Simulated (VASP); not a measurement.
# LaSi3Ru (I4mm) in VASP: single point with PBEsol

Aim: the single point of LaSi3Ru with PBEsol.

Everything below comes from runs of VASP 6.6.1. Logs are shortened: lines on timing, memory, paths and dates and some standing lists are left out, and cuts for length are marked.

## Step 1: The cell of the first run

The structure is tetragonal, space group I4mm (No. 107). The conventional cell has a = 4.227 Å, b = 4.227 Å, c = 9.912 Å, α = 90.00°, β = 90.00°, γ = 90.00°. La (site symmetry 4mm) has 13 Si at 3.10 to 4.15 Å and 5 Ru at 3.36 to 3.41 Å and 4 La at 4.23 Å within 4.3 Å. Si (site symmetry 4mm) has 1 Ru at 2.35 Å and 4 Si at 2.62 Å and 4 La at 3.10 Å within 3.1 Å. Within 3.2 Å of Si (site symmetry 2mm) lie 2 Ru at 2.36 Å and 6 Si at 2.62 to 2.99 Å and 2 La at 3.17 Å. Within 3.1 Å of Ru (site symmetry 4mm) lie 5 Si at 2.35 to 2.36 Å.

## Step 2: Single point, PBEsol

INCAR reads:

```
SYSTEM = LaSi3Ru
ALGO = Normal
EDIFF = 1E-6
ENCUT = 500
GGA = PS
GGA_COMPAT = .FALSE.
ISIF = 2
ISMEAR = 0
LASPH = .TRUE.
LCHARG = .TRUE.
LELF = .TRUE.
LMAXMIX = 6
LREAL = .FALSE.
LVHAR = .TRUE.
LWAVE = .FALSE.
NBANDS = 26
NELM = 200
PREC = Accurate
SIGMA = 0.1
```

KPOINTS reads:

```
k-points
0
G
  12 12 12
  0 0 0
```

POSCAR reads:

```
LaSi3Ru
1.0
   -2.1135580973      2.1135580973      4.9561230541
    2.1135580973     -2.1135580973      4.9561230541
    2.1135580973      2.1135580973     -4.9561230541
La Si Ru
1 3 1
Direct
    0.9991182508      0.9991182508      0.0000000000
    0.4179466346      0.4179466346      0.0000000000
    0.2609536751      0.7609536751      0.5000000000
    0.7609536751      0.2609536751      0.5000000000
    0.6550287543      0.6550287543      0.0000000000
```

Potentials or basis: VASP PAW PBE potentials, release 64 (La, Si, Ru_pv).

Launch:

```bash
$ cat potpaw_PBE.64/La/POTCAR potpaw_PBE.64/Si/POTCAR potpaw_PBE.64/Ru_pv/POTCAR > POTCAR
$ mpirun -np 1 vasp_std > vasp.out
```

OUTCAR:

```text
SYSTEM = LaSi3Ru
   EDIFF = 1E-6
   ENCUT = 500
   GGA = PS
   ISIF = 2
   ISMEAR = 0
   LASPH = .TRUE.
   LREAL = .FALSE.
   NELM = 200
   PREC = Accurate

 ion  position               nearest neighbor table
   1  0.999  0.999  0.000-   2 3.10   2 3.10   2 3.10   2 3.10   4 3.17   4 3.17   3 3.17   3 3.17
                             4 3.35   3 3.35   4 3.35   3 3.35   5 3.36   5 3.36   5 3.36   5 3.36
   2  0.418  0.418  0.000-   5 2.35   4 2.62   3 2.62   3 2.62   4 2.62   1 3.10   1 3.10   1 3.10
                             1 3.10
   3  0.261  0.761  0.500-   5 2.36   5 2.36   2 2.62   2 2.62   4 2.99   4 2.99   4 2.99   4 2.99
                             1 3.17   1 3.17   1 3.35   1 3.35
   4  0.761  0.261  0.500-   5 2.36   5 2.36   2 2.62   2 2.62   3 2.99   3 2.99   3 2.99   3 2.99
                             1 3.17   1 3.17   1 3.35   1 3.35
   5  0.655  0.655  0.000-   2 2.35   3 2.36   4 2.36   4 2.36   3 2.36   1 3.36   1 3.36   1 3.36
                             1 3.36   1 3.41

  LATTYP: Found a body centered tetragonal cell.
 ALAT       =     4.2271161946
 C/A-ratio  =     2.3449192433

  Lattice vectors:

 A1 = (  -2.1135580973,   2.1135580973,   4.9561230541)
 A2 = (   2.1135580973,  -2.1135580973,   4.9561230541)
 A3 = (   2.1135580973,   2.1135580973,  -4.9561230541)

Analysis of symmetry for initial positions (statically):
=====================================================================
 Subroutine PRICEL returns:
 Original cell was already a primitive cell.

 Routine SETGRP: Setting up the symmetry group for a
 body centered tetragonal supercell.

 Subroutine GETGRP returns: Found  8 space group operations
 (whereof  8 operations were pure point group operations)
 out of a pool of 16 trial point group operations.

The static configuration has the point symmetry C_4v.

Analysis of symmetry for dynamics (positions and initial velocities):
=====================================================================
 Subroutine PRICEL returns:
 Original cell was already a primitive cell.

 Routine SETGRP: Setting up the symmetry group for a
 body centered tetragonal supercell.

 Subroutine GETGRP returns: Found  8 space group operations
 (whereof  8 operations were pure point group operations)
 out of a pool of 16 trial point group operations.

The dynamic configuration has the point symmetry C_4v.

 Subroutine INISYM returns: Found  8 space group operations
 (whereof  8 operations are pure point group operations),
 and found     1 'primitive' translations

----------------------------------------------------------------------------------------

                                     Primitive cell

  volume of cell :      88.5585

  direct lattice vectors                    reciprocal lattice vectors
    -2.113558097  2.113558097  4.956123054     0.000000000  0.236567900  0.100885308
     2.113558097 -2.113558097  4.956123054     0.236567900  0.000000000  0.100885308
     2.113558097  2.113558097 -4.956123054     0.236567900  0.236567900  0.000000000

  length of vectors
     5.787694825  5.787694825  5.787694825     0.257181291  0.257181291  0.334557532

  position of ions in fractional coordinates (direct lattice)
     0.999118251  0.999118251  0.000000000
     0.417946635  0.417946635  0.000000000
     0.260953675  0.760953675  0.500000000
     0.760953675  0.260953675  0.500000000
     0.655028754  0.655028754  0.000000000

  ion indices of the primitive-cell ions
   primitive index   ion index
                 1           1
                 2           2
                 3           3
                 4           4
                 5           5

----------------------------------------------------------------------------------------

 KPOINTS: k-points

Automatic generation of k-mesh.
 Grid dimensions read from file:
 generate k-points for:   12   12   12

 Generating k-lattice:

  Cartesian coordinates                     Fractional coordinates (reciprocal lattice)
     0.000000000  0.019713992  0.008407109     0.083333333  0.000000000  0.000000000
     0.019713992  0.000000000  0.008407109     0.000000000  0.083333333  0.000000000
     0.019713992  0.019713992  0.000000000     0.000000000  0.000000000  0.083333333

  Length of vectors
     0.021431774  0.021431774  0.027879794

  Shift w.r.t. Gamma in fractional coordinates (k-lattice)
     0.000000000  0.000000000  0.000000000

 Subroutine IBZKPT returns following result:
 ===========================================

 Found    163 irreducible k-points:

 Following reciprocal coordinates:
            Coordinates               Weight
  0.000000  0.000000  0.000000      1.000000
  0.083333  0.000000 -0.000000      8.000000
  0.166667  0.000000 -0.000000      8.000000
  0.250000  0.000000  0.000000      8.000000
  0.333333  0.000000  0.000000      8.000000
  0.416667  0.000000  0.000000      8.000000
[... 16 lines left out ...]
  0.500000  0.166667  0.000000     16.000000
 -0.416667  0.166667 -0.000000     16.000000
 [... further k-points ...]
   k-points           NKPTS =    163   k-points in BZ     NKDIM =    163   number of bands    NBANDS=     26
   number of dos      NEDOS =    301   number of ions     NIONS =      5
   total plane-waves  NPLWV =  74088
   dimension x,y,z NGX =    42 NGY =   42 NGZ =   42
   dimension x,y,z NGXF=    84 NGYF=   84 NGZF=   84
   ions per type =               1   3   1
   NGX,Y,Z   is equivalent  to a cutoff of  12.06, 12.06, 12.06 a.u.
   NGXF,Y,Z  is equivalent  to a cutoff of  24.13, 24.13, 24.13 a.u.
 SYSTEM =  LaSi3Ru
   PREC   = accura    normal or accurate (medium, high low for compatibility)
   ISTART =      0    job   : 0-new  1-cont  2-samecut
   ICHARG =      2    charge: 1-file 2-atom 10-const
   ISPIN  =      1    spin polarized calculation?
   LNONCOLLINEAR =      F non collinear calculations
   LSORBIT =      F    spin-orbit coupling
   LASPH  =      T    aspherical Exc in radial PAW
   ENCUT  =  500.0 eV  36.75 Ry    6.06 a.u.  10.55 10.55 10.55*2*pi/ulx,y,z
   NELM   =    200;   NELMIN=  2; NELMDL= -5     # of ELM steps
   EDIFF  = 0.1E-05   stopping-criterion for ELM
   LREAL  =      F    real-space projection
   EDIFFG = 0.1E-04   stopping-criterion for IOM
   NSW    =      0    number of steps for IOM
   IBRION =     -1    ionic relax: 0-MD 1-quasi-New 2-CG
   NFREE  =      0    steps in history (QN), initial steepest desc. (CG)
   ISIF   =      2    stress and relaxation
   ISYM   =      2    0-nonsym 1-usesym 2-fastsym
   POTIM  = 0.5000    time-step for ionic-motion
   TEBEG  =    0.0;   TEEND  =   0.0 temperature during run
   PSTRESS=    0.0 pullay stress
   NELECT =      37.0000    total number of electrons
   NUPDOWN=      -1.0000    fix difference up-down
   EMIN   =  10.00;   EMAX   =-10.00  energy-range for DOS
   EFERMI =   0.00;   METHOD = LEGACY
   ISMEAR =     0;   SIGMA  =   0.10  broadening in eV -4-tet -1-fermi 0-gaus
   EFERMI_NEDOS =   21; number of points for ismear=-14 and -15
   IALGO  =     38    algorithm
   IMIX   =      4    mixing-type and parameters
     AMIX     =   0.40;   BMIX     =  1.00
     AMIX_MAG =   1.60;   BMIX_MAG =  1.00
  volume/ion in A,a.u.               =      17.71       119.52
  Fermi-wavevector in a.u.,A,eV,Ry     =   1.223861  2.312761 20.379276  1.497835
  Thomas-Fermi vector in A             =   2.358956
   LORBIT       =      0    0 simple, 1 ext, 2 COOP (PROOUT), +10 PAW based schemes
   GGA     = PS    functional components
   LHFCALC =     F    Hartree Fock is set to
   AEXX    =    0.0000 exact exchange contribution
   IVDW    =     0    specifies the selected vdW correction
   LEPSILON=     F    determine dielectric tensor
   LRPA    =     F    only Hartree local field effects (RPA)
 non-spin polarized calculation
 Gauss-broadening in eV      SIGMA  =   0.10
  energy-cutoff  :      500.00
  volume of cell :       88.56
 maximum number of plane-waves:      2268
   NGX = 21   NGY = 21   NGZ = 21

 number of electron      36.9999997 magnetization

 Free energy of the ion-electron system (eV)
  ---------------------------------------------------
  ext. energy  EPLUGINS =         0.00000000
  ---------------------------------------------------
  free energy    TOTEN  =       -36.62752563 eV

  energy without entropy =      -36.61997276  energy(sigma->0) =      -36.62374920

 E-fermi :   9.6542     XC(G=0): -11.3540

 val. band max:        9.6358405444   @ k =   0.5000   0.5000   0.2500
 cond. band min:       9.6595997863   @ k =   0.5000   0.0000   0.0000
 fundamental gap:      0.0237592419
 Fermi energy:         9.6541772236

 k-point     1 :       0.0000    0.0000    0.0000
  band No.  band energies     occupation
      1     -32.4419      2.00000
      2     -32.4419      2.00000
      3     -32.4395      2.00000
      4     -22.2611      2.00000
      5      -6.2718      2.00000
      6      -5.9995      2.00000
[... 18 lines left out ...]
     25      12.3839      0.00000
     26      12.6822      0.00000

 k-point     2 :       0.0833    0.0000   -0.0000
  band No.  band energies     occupation
      1     -32.4422      2.00000
      2     -32.4419      2.00000
      3     -32.4394      2.00000
      4     -22.2596      2.00000
      5      -6.2720      2.00000
      6      -6.0341      2.00000
[... 18 lines left out ...]
     25      12.3858      0.00000
     26      12.6928      0.00000

 k-point     3 :       0.1667    0.0000   -0.0000
  band No.  band energies     occupation
      1     -32.4432      2.00000
      2     -32.4418      2.00000
      3     -32.4393      2.00000
      4     -22.2555      2.00000
      5      -6.2743      2.00000
      6      -6.1225      2.00000
[... 572 lines left out ...]
 k-point    23 :       0.5000    0.1667    0.0000
  band No.  band energies     occupation
      1     -32.4467      2.00000
      2     -32.4428      2.00000
      3     -32.4388      2.00000
      4     -22.2344      2.00000
      5      -6.4437      2.00000
      6      -6.2274      2.00000
[... 18 lines left out ...]
     25      12.6090      0.00000
     26      12.6765      0.00000

 k-point    24 :      -0.4167    0.1667   -0.0000
  band No.  band energies     occupation
      1     -32.4464      2.00000
      2     -32.4429      2.00000
      3     -32.4388      2.00000
      4     -22.2360      2.00000
      5      -6.4177      2.00000
      6      -6.2210      2.00000
[... 18 lines left out ...]
     25      12.6051      0.00000
     26      12.6824      0.00000

 [... further k-points ...]
[... 5 lines left out ...]
  --------------------------------------------------------------------------------------
  -------------------------------------------------------------------------------------
  Total        0.0317470      0.0317470      0.0310278      0.0000000      0.0000000      0.0000000
  in kB        0.5743574      0.5743574      0.5613458      0.0000000      0.0000000      0.0000000
  external PRESSURE =       0.5700202 kB  Pullay stress =       0.0000000 kB

 VOLUME and BASIS-vectors are now :
 -----------------------------------------------------------------------------
  energy-cutoff  :      500.00
  volume of cell :       88.56
      direct lattice vectors                 reciprocal lattice vectors
    -2.113558097  2.113558097  4.956123054     0.000000000  0.236567900  0.100885308
     2.113558097 -2.113558097  4.956123054     0.236567900  0.000000000  0.100885308
     2.113558097  2.113558097 -4.956123054     0.236567900  0.236567900  0.000000000

 POSITION                                       TOTAL-FORCE (eV/Angst)
 -----------------------------------------------------------------------------------
      0.00000      0.00000      9.90351        -0.000000     -0.000000      0.001227
      0.00000      0.00000      4.14279        -0.000000     -0.000000     -0.004219
      2.11356      0.00000      2.58664        -0.000000      0.000000      0.007331
      0.00000      2.11356      2.58664         0.000000     -0.000000      0.007331
      0.00000      0.00000      6.49281         0.000000      0.000000     -0.011670
 -----------------------------------------------------------------------------------
    total drift:                                0.000000      0.000000      0.000515

  FREE ENERGIE OF THE ION-ELECTRON SYSTEM (eV)
  ---------------------------------------------------
  free  energy   TOTEN  =       -36.6275256313 eV

  energy  without entropy=      -36.6199727627  energy(sigma->0) =      -36.62374920
```

Wall time 15 min (1 thread of Intel Xeon Platinum 8175M at 2.50GHz (Skylake/Cascade Lake), shared host); peak memory 0.57 GiB.

Results:

```yaml
Free_energy: -36.6275 eV
Pressure: 0.1 GPa
Largest_force: 0.012 eV/Å
Band_gap_on_the_k_mesh: zero (an odd number of electrons rules out a gap without spin polarisation)
```

Forces in eV/Å, atoms in the order of the input:
```
La   0.000  0.000  0.001
Si   0.000  0.000 -0.004
Si   0.000  0.000  0.007
Si   0.000  0.000  0.007
Ru   0.000  0.000 -0.012
```

Caveat: the PAW data sets were made with another functional, which shifts forces and pressure a little; spin-orbit coupling is left out, which moves the levels of the heavy elements.
